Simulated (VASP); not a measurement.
# YS (Fm-3m) in VASP: relaxation of the atoms with r2SCAN

Aim: the relaxation of the atoms of YS with r2SCAN.

Program: VASP 6.6.1. These are calculated values, not measurements. Logs are shortened: lines on timing, memory, paths and dates and some standing lists are left out, and cuts for length are marked.

**1. The cell of the first run**

It takes space group Fm-3m (No. 225, cubic). Conventional cell: a = 5.487 Å, b = 5.487 Å, c = 5.487 Å, α = 90.00°, β = 90.00°, γ = 90.00°. Within 3.6 Å of Y (site symmetry m-3m) lie 6 S at 2.74 Å. Within 3.6 Å of S (site symmetry m-3m) lie 6 Y at 2.74 Å.

**2. Relaxation of the atoms, r2SCAN**

File POSCAR:

```
YS
1.0
    0.0000000000      2.7436500000      2.7436500000
    2.7436500000      0.0000000000      2.7436500000
    2.7436500000      2.7436500000      0.0000000000
Y S
1 1
Direct
    0.5000000000      0.5000000000      0.5000000000
    0.0000000000      0.0000000000      0.0000000000
```

File INCAR.step1:

```
PREC = Accurate
ENCUT = 500
ISMEAR = 1
SIGMA = 0.15
LREAL = False
LASPH = True
NELM = 120
GGA = PE
ALGO = Normal
EDIFF = 1E-5
LWAVE = True
LCHARG = False
GGA_COMPAT = False
IBRION = 2
EDIFFG = -0.01
NELMIN = 4
NSW = 100
```

File INCAR.step2:

```
PREC = Accurate
ENCUT = 500
EDIFF = 1E-7
ISMEAR = 1
SIGMA = 0.15
LREAL = False
LASPH = True
NELM = 120
ALGO = Normal
ISIF = 2
LWAVE = False
LCHARG = False
METAGGA = R2SCAN
LMIXTAU = True
IBRION = 2
NSW = 80
EDIFFG = -0.03
ISTART = 1
GGA_COMPAT = False
NELMIN = 4
```

File KPOINTS:

```
Automatic mesh
0
Gamma
  6 6 6
```

Potentials or basis: VASP PAW PBE potentials, release 64 (Y_sv, S).

Started as:

```console
cat potpaw_PBE.64/Y_sv/POTCAR potpaw_PBE.64/S/POTCAR > POTCAR
cp INCAR.step1 INCAR
mpirun -np 1 vasp_std > vasp.out
cp INCAR.step2 INCAR
mpirun -np 1 vasp_std > vasp.out
```

OUTCAR:

```text
PREC = Accurate
   ENCUT = 500
   EDIFF = 1E-7
   ISMEAR = 1
   LREAL = False
   LASPH = True
   NELM = 120
   ISIF = 2
   METAGGA = R2SCAN
   IBRION = 2
   NSW = 80
   EDIFFG = -0.03
   ISTART = 1
   NELMIN = 4

 ion  position               nearest neighbor table
   1  0.500  0.500  0.500-   2 2.74   2 2.74   2 2.74   2 2.74   2 2.74   2 2.74
   2  0.000  0.000  0.000-   1 2.74   1 2.74   1 2.74   1 2.74   1 2.74   1 2.74

  LATTYP: Found a face centered cubic cell.
 ALAT       =     5.4873000000

  Lattice vectors:

 A1 = (   0.0000000000,   2.7436500000,   2.7436500000)
 A2 = (   2.7436500000,   0.0000000000,   2.7436500000)
 A3 = (   2.7436500000,   2.7436500000,   0.0000000000)

Analysis of symmetry for initial positions (statically):
=====================================================================
 Subroutine PRICEL returns:
 Original cell was already a primitive cell.

 Routine SETGRP: Setting up the symmetry group for a
 face centered cubic supercell.

 Subroutine GETGRP returns: Found 48 space group operations
 (whereof 48 operations were pure point group operations)
 out of a pool of 48 trial point group operations.

The static configuration has the point symmetry O_h .

Analysis of symmetry for dynamics (positions and initial velocities):
=====================================================================
 Subroutine PRICEL returns:
 Original cell was already a primitive cell.

 Routine SETGRP: Setting up the symmetry group for a
 face centered cubic supercell.

 Subroutine GETGRP returns: Found 48 space group operations
 (whereof 48 operations were pure point group operations)
 out of a pool of 48 trial point group operations.

The dynamic configuration has the point symmetry O_h .

 Subroutine INISYM returns: Found 48 space group operations
 (whereof 48 operations are pure point group operations),
 and found     1 'primitive' translations

----------------------------------------------------------------------------------------

                                     Primitive cell

  volume of cell :      41.3063

  direct lattice vectors                    reciprocal lattice vectors
     0.000000000  2.743650000  2.743650000    -0.182238988  0.182238988  0.182238988
     2.743650000  0.000000000  2.743650000     0.182238988 -0.182238988  0.182238988
     2.743650000  2.743650000  0.000000000     0.182238988  0.182238988 -0.182238988

  length of vectors
     3.880107040  3.880107040  3.880107040     0.315647187  0.315647187  0.315647187

  position of ions in fractional coordinates (direct lattice)
     0.500000000  0.500000000  0.500000000
     0.000000000  0.000000000  0.000000000

  ion indices of the primitive-cell ions
   primitive index   ion index
                 1           1
                 2           2

----------------------------------------------------------------------------------------

 KPOINTS: Automatic mesh

Automatic generation of k-mesh.
 Grid dimensions read from file:
 generate k-points for:    6    6    6

 Generating k-lattice:

  Cartesian coordinates                     Fractional coordinates (reciprocal lattice)
    -0.030373165  0.030373165  0.030373165     0.166666667  0.000000000  0.000000000
     0.030373165 -0.030373165  0.030373165     0.000000000  0.166666667  0.000000000
     0.030373165  0.030373165 -0.030373165     0.000000000  0.000000000  0.166666667

  Length of vectors
     0.052607864  0.052607864  0.052607864

  Shift w.r.t. Gamma in fractional coordinates (k-lattice)
     0.000000000  0.000000000  0.000000000

 Subroutine IBZKPT returns following result:
 ===========================================

 Found     16 irreducible k-points:

 Following reciprocal coordinates:
            Coordinates               Weight
  0.000000  0.000000  0.000000      1.000000
  0.166667  0.000000  0.000000      8.000000
  0.333333  0.000000  0.000000      8.000000
  0.500000  0.000000  0.000000      4.000000
  0.166667  0.166667  0.000000      6.000000
  0.333333  0.166667  0.000000     24.000000
[... 8 lines left out ...]
 -0.333333  0.333333  0.166667     24.000000
 -0.333333  0.500000  0.166667     12.000000
   k-points           NKPTS =     16   k-points in BZ     NKDIM =     16   number of bands    NBANDS=     12
   number of dos      NEDOS =    301   number of ions     NIONS =      2
   total plane-waves  NPLWV =  21952
   dimension x,y,z NGX =    28 NGY =   28 NGZ =   28
   dimension x,y,z NGXF=    56 NGYF=   56 NGZF=   56
   ions per type =               1   1
   NGX,Y,Z   is equivalent  to a cutoff of  12.00, 12.00, 12.00 a.u.
   NGXF,Y,Z  is equivalent  to a cutoff of  23.99, 23.99, 23.99 a.u.
 SYSTEM =  unknown system
   PREC   = accura    normal or accurate (medium, high low for compatibility)
   ISTART =      1    job   : 0-new  1-cont  2-samecut
   ICHARG =      0    charge: 1-file 2-atom 10-const
   ISPIN  =      1    spin polarized calculation?
   LNONCOLLINEAR =      F non collinear calculations
   LSORBIT =      F    spin-orbit coupling
   LASPH  =      T    aspherical Exc in radial PAW
   ENCUT  =  500.0 eV  36.75 Ry    6.06 a.u.   7.07  7.07  7.07*2*pi/ulx,y,z
   NELM   =    120;   NELMIN=  4; NELMDL=  0     # of ELM steps
   EDIFF  = 0.1E-06   stopping-criterion for ELM
   LREAL  =      F    real-space projection
   EDIFFG = -.3E-01   stopping-criterion for IOM
   NSW    =     80    number of steps for IOM
   IBRION =      2    ionic relax: 0-MD 1-quasi-New 2-CG
   NFREE  =      1    steps in history (QN), initial steepest desc. (CG)
   ISIF   =      2    stress and relaxation
   ISYM   =      2    0-nonsym 1-usesym 2-fastsym
   POTIM  = 0.5000    time-step for ionic-motion
   TEBEG  =    0.0;   TEEND  =   0.0 temperature during run
   PSTRESS=    0.0 pullay stress
   NELECT =      17.0000    total number of electrons
   NUPDOWN=      -1.0000    fix difference up-down
   EMIN   =  10.00;   EMAX   =-10.00  energy-range for DOS
   EFERMI =   0.00;   METHOD = LEGACY
   ISMEAR =     1;   SIGMA  =   0.15  broadening in eV -4-tet -1-fermi 0-gaus
   EFERMI_NEDOS =   21; number of points for ismear=-14 and -15
   IALGO  =     38    algorithm
   IMIX   =      4    mixing-type and parameters
     AMIX     =   0.40;   BMIX     =  1.00
     AMIX_MAG =   1.60;   BMIX_MAG =  1.00
  volume/ion in A,a.u.               =      20.65       139.37
  Fermi-wavevector in a.u.,A,eV,Ry     =   1.217734  2.301184 20.175754  1.482876
  Thomas-Fermi vector in A             =   2.353044
   LORBIT       =      0    0 simple, 1 ext, 2 COOP (PROOUT), +10 PAW based schemes
   METAGGA = R2SCAN    functional components
   LHFCALC =     F    Hartree Fock is set to
   AEXX    =    0.0000 exact exchange contribution
   IVDW    =     0    specifies the selected vdW correction
   LEPSILON=     F    determine dielectric tensor
   LRPA    =     F    only Hartree local field effects (RPA)
 conjugate gradient relaxation of ions
 non-spin polarized calculation
 Methfessel and Paxton  Order N= 1 SIGMA  =   0.15
  energy-cutoff  :      500.00
  volume of cell :       41.31
 maximum number of plane-waves:      1067
   NGX = 15   NGY = 15   NGZ = 15

 number of electron      16.9999999 magnetization

 Free energy of the ion-electron system (eV)
  ---------------------------------------------------
  ext. energy  EPLUGINS =         0.00000000
  ---------------------------------------------------
  free energy    TOTEN  =       -32.85987351 eV

  energy without entropy =      -32.86151990  energy(sigma->0) =      -32.86042231

 E-fermi :   7.2755     XC(G=0): -11.0656

 val. band max:        7.2041816664   @ k =   0.1667   0.0000   0.0000
 cond. band min:       7.4764013257   @ k =   0.1667   0.0000   0.0000
 fundamental gap:      0.2722196593
 Fermi energy:         7.2755357602

 k-point     1 :       0.0000    0.0000    0.0000
  band No.  band energies     occupation
      1     -37.9863      2.00000
      2     -17.2652      2.00000
      3     -17.2652      2.00000
      4     -17.2652      2.00000
      5      -8.9616      2.00000
      6       3.2010      2.00000
      7       3.2010      2.00000
      8       3.2010      2.00000
      9       6.9362      2.00627
     10       6.9363      2.00628
     11       6.9363      2.00628
     12       7.8127     -0.00001

 k-point     2 :       0.1667    0.0000    0.0000
  band No.  band energies     occupation
      1     -37.9786      2.00000
      2     -17.3859      2.00000
      3     -17.2730      2.00000
      4     -17.2730      2.00000
      5      -8.6547      2.00000
      6       1.9792      2.00000
      7       2.5572      2.00000
      8       2.5572      2.00000
      9       7.2042      1.71291
     10       7.4764     -0.06748
     11       7.4764     -0.06748
     12       8.9986     -0.00000

 k-point     3 :       0.3333    0.0000    0.0000
  band No.  band energies     occupation
      1     -37.9632      2.00000
      2     -17.6124      2.00000
      3     -17.2885      2.00000
      4     -17.2885      2.00000
      5      -7.9986      2.00000
      6       0.2549      2.00000
      7       1.6914      2.00000
      8       1.6914      2.00000
      9       7.9526     -0.00000
     10       8.8355     -0.00000
     11       8.8355     -0.00000
     12      11.3612      0.00000
[... 166 lines left out ...]
 k-point    15 :      -0.3333    0.3333    0.1667
  band No.  band energies     occupation
      1     -37.9483      2.00000
      2     -17.5790      2.00000
      3     -17.4411      2.00000
      4     -17.3608      2.00000
      5      -7.9478      2.00000
      6       0.5489      2.00000
      7       1.3851      2.00000
      8       1.5611      2.00000
      9       8.1291     -0.00000
     10       8.2883     -0.00000
     11      10.6764      0.00000
     12      10.9488      0.00000

 k-point    16 :      -0.3333    0.5000    0.1667
  band No.  band energies     occupation
      1     -37.9459      2.00000
      2     -17.5362      2.00000
      3     -17.4399      2.00000
      4     -17.4173      2.00000
      5      -8.1226      2.00000
      6       1.1816      2.00000
      7       1.4523      2.00000
      8       1.7433      2.00000
      9       6.4820      2.00000
     10       9.5232     -0.00000
     11       9.8787     -0.00000
     12      10.8945      0.00000

------------------------ aborting loop because EDIFF is reached ----------------------------------------

  FORCE on cell =-STRESS in cart. coord.  units (eV):
  Direction    XX          YY          ZZ          XY          YZ          ZX
  --------------------------------------------------------------------------------------
  -------------------------------------------------------------------------------------
  Total        0.5142035      0.5142035      0.5142035     -0.0000000      0.0000000     -0.0000000
  in kB       19.9447905     19.9447905     19.9447905     -0.0000000      0.0000000     -0.0000000
  external PRESSURE =      19.9447905 kB  Pullay stress =       0.0000000 kB

 VOLUME and BASIS-vectors are now :
 -----------------------------------------------------------------------------
  energy-cutoff  :      500.00
  volume of cell :       41.31
      direct lattice vectors                 reciprocal lattice vectors
     0.000000000  2.743650000  2.743650000    -0.182238988  0.182238988  0.182238988
     2.743650000  0.000000000  2.743650000     0.182238988 -0.182238988  0.182238988
     2.743650000  2.743650000  0.000000000     0.182238988  0.182238988 -0.182238988

 POSITION                                       TOTAL-FORCE (eV/Angst)
 -----------------------------------------------------------------------------------
      2.74365      2.74365      2.74365         0.000000     -0.000000     -0.000000
      0.00000      0.00000      0.00000        -0.000000      0.000000      0.000000
 -----------------------------------------------------------------------------------
    total drift:                                0.000000      0.000000      0.000000

  FREE ENERGIE OF THE ION-ELECTRON SYSTEM (eV)
  ---------------------------------------------------
  free  energy   TOTEN  =       -32.8598735113 eV

  energy  without entropy=      -32.8615198957  energy(sigma->0) =      -32.86042231

 reached required accuracy - stopping structural energy minimisation
```

Run time: 71 s. Hardware: 1 thread of Intel Xeon (Emerald Rapids), shared host; peak memory 0.18 GiB.

What came out:

```
Free energy             : -32.8599 eV
Pressure after relaxing : 2.0 GPa
Band gap on the k mesh  : zero (an odd number of electrons rules out a gap without spin polarisation)
```

Final structure:
```
Y S
1.0
     0.00000    2.74365    2.74365
     2.74365    0.00000    2.74365
     2.74365    2.74365    0.00000
Y S
1 1
Direct
  0.50000 0.50000 0.50000
  0.00000 0.00000 0.00000
```

Caveat: the relaxation stopped at its first step, so nothing moved; the PAW data sets were made with another functional, which shifts forces and pressure a little; an odd number of electrons without spin polarisation forces a metal; a magnetic or distorted state may lie lower.

The gap in the log of VASP goes by the Fermi energy; the results here count the filled bands.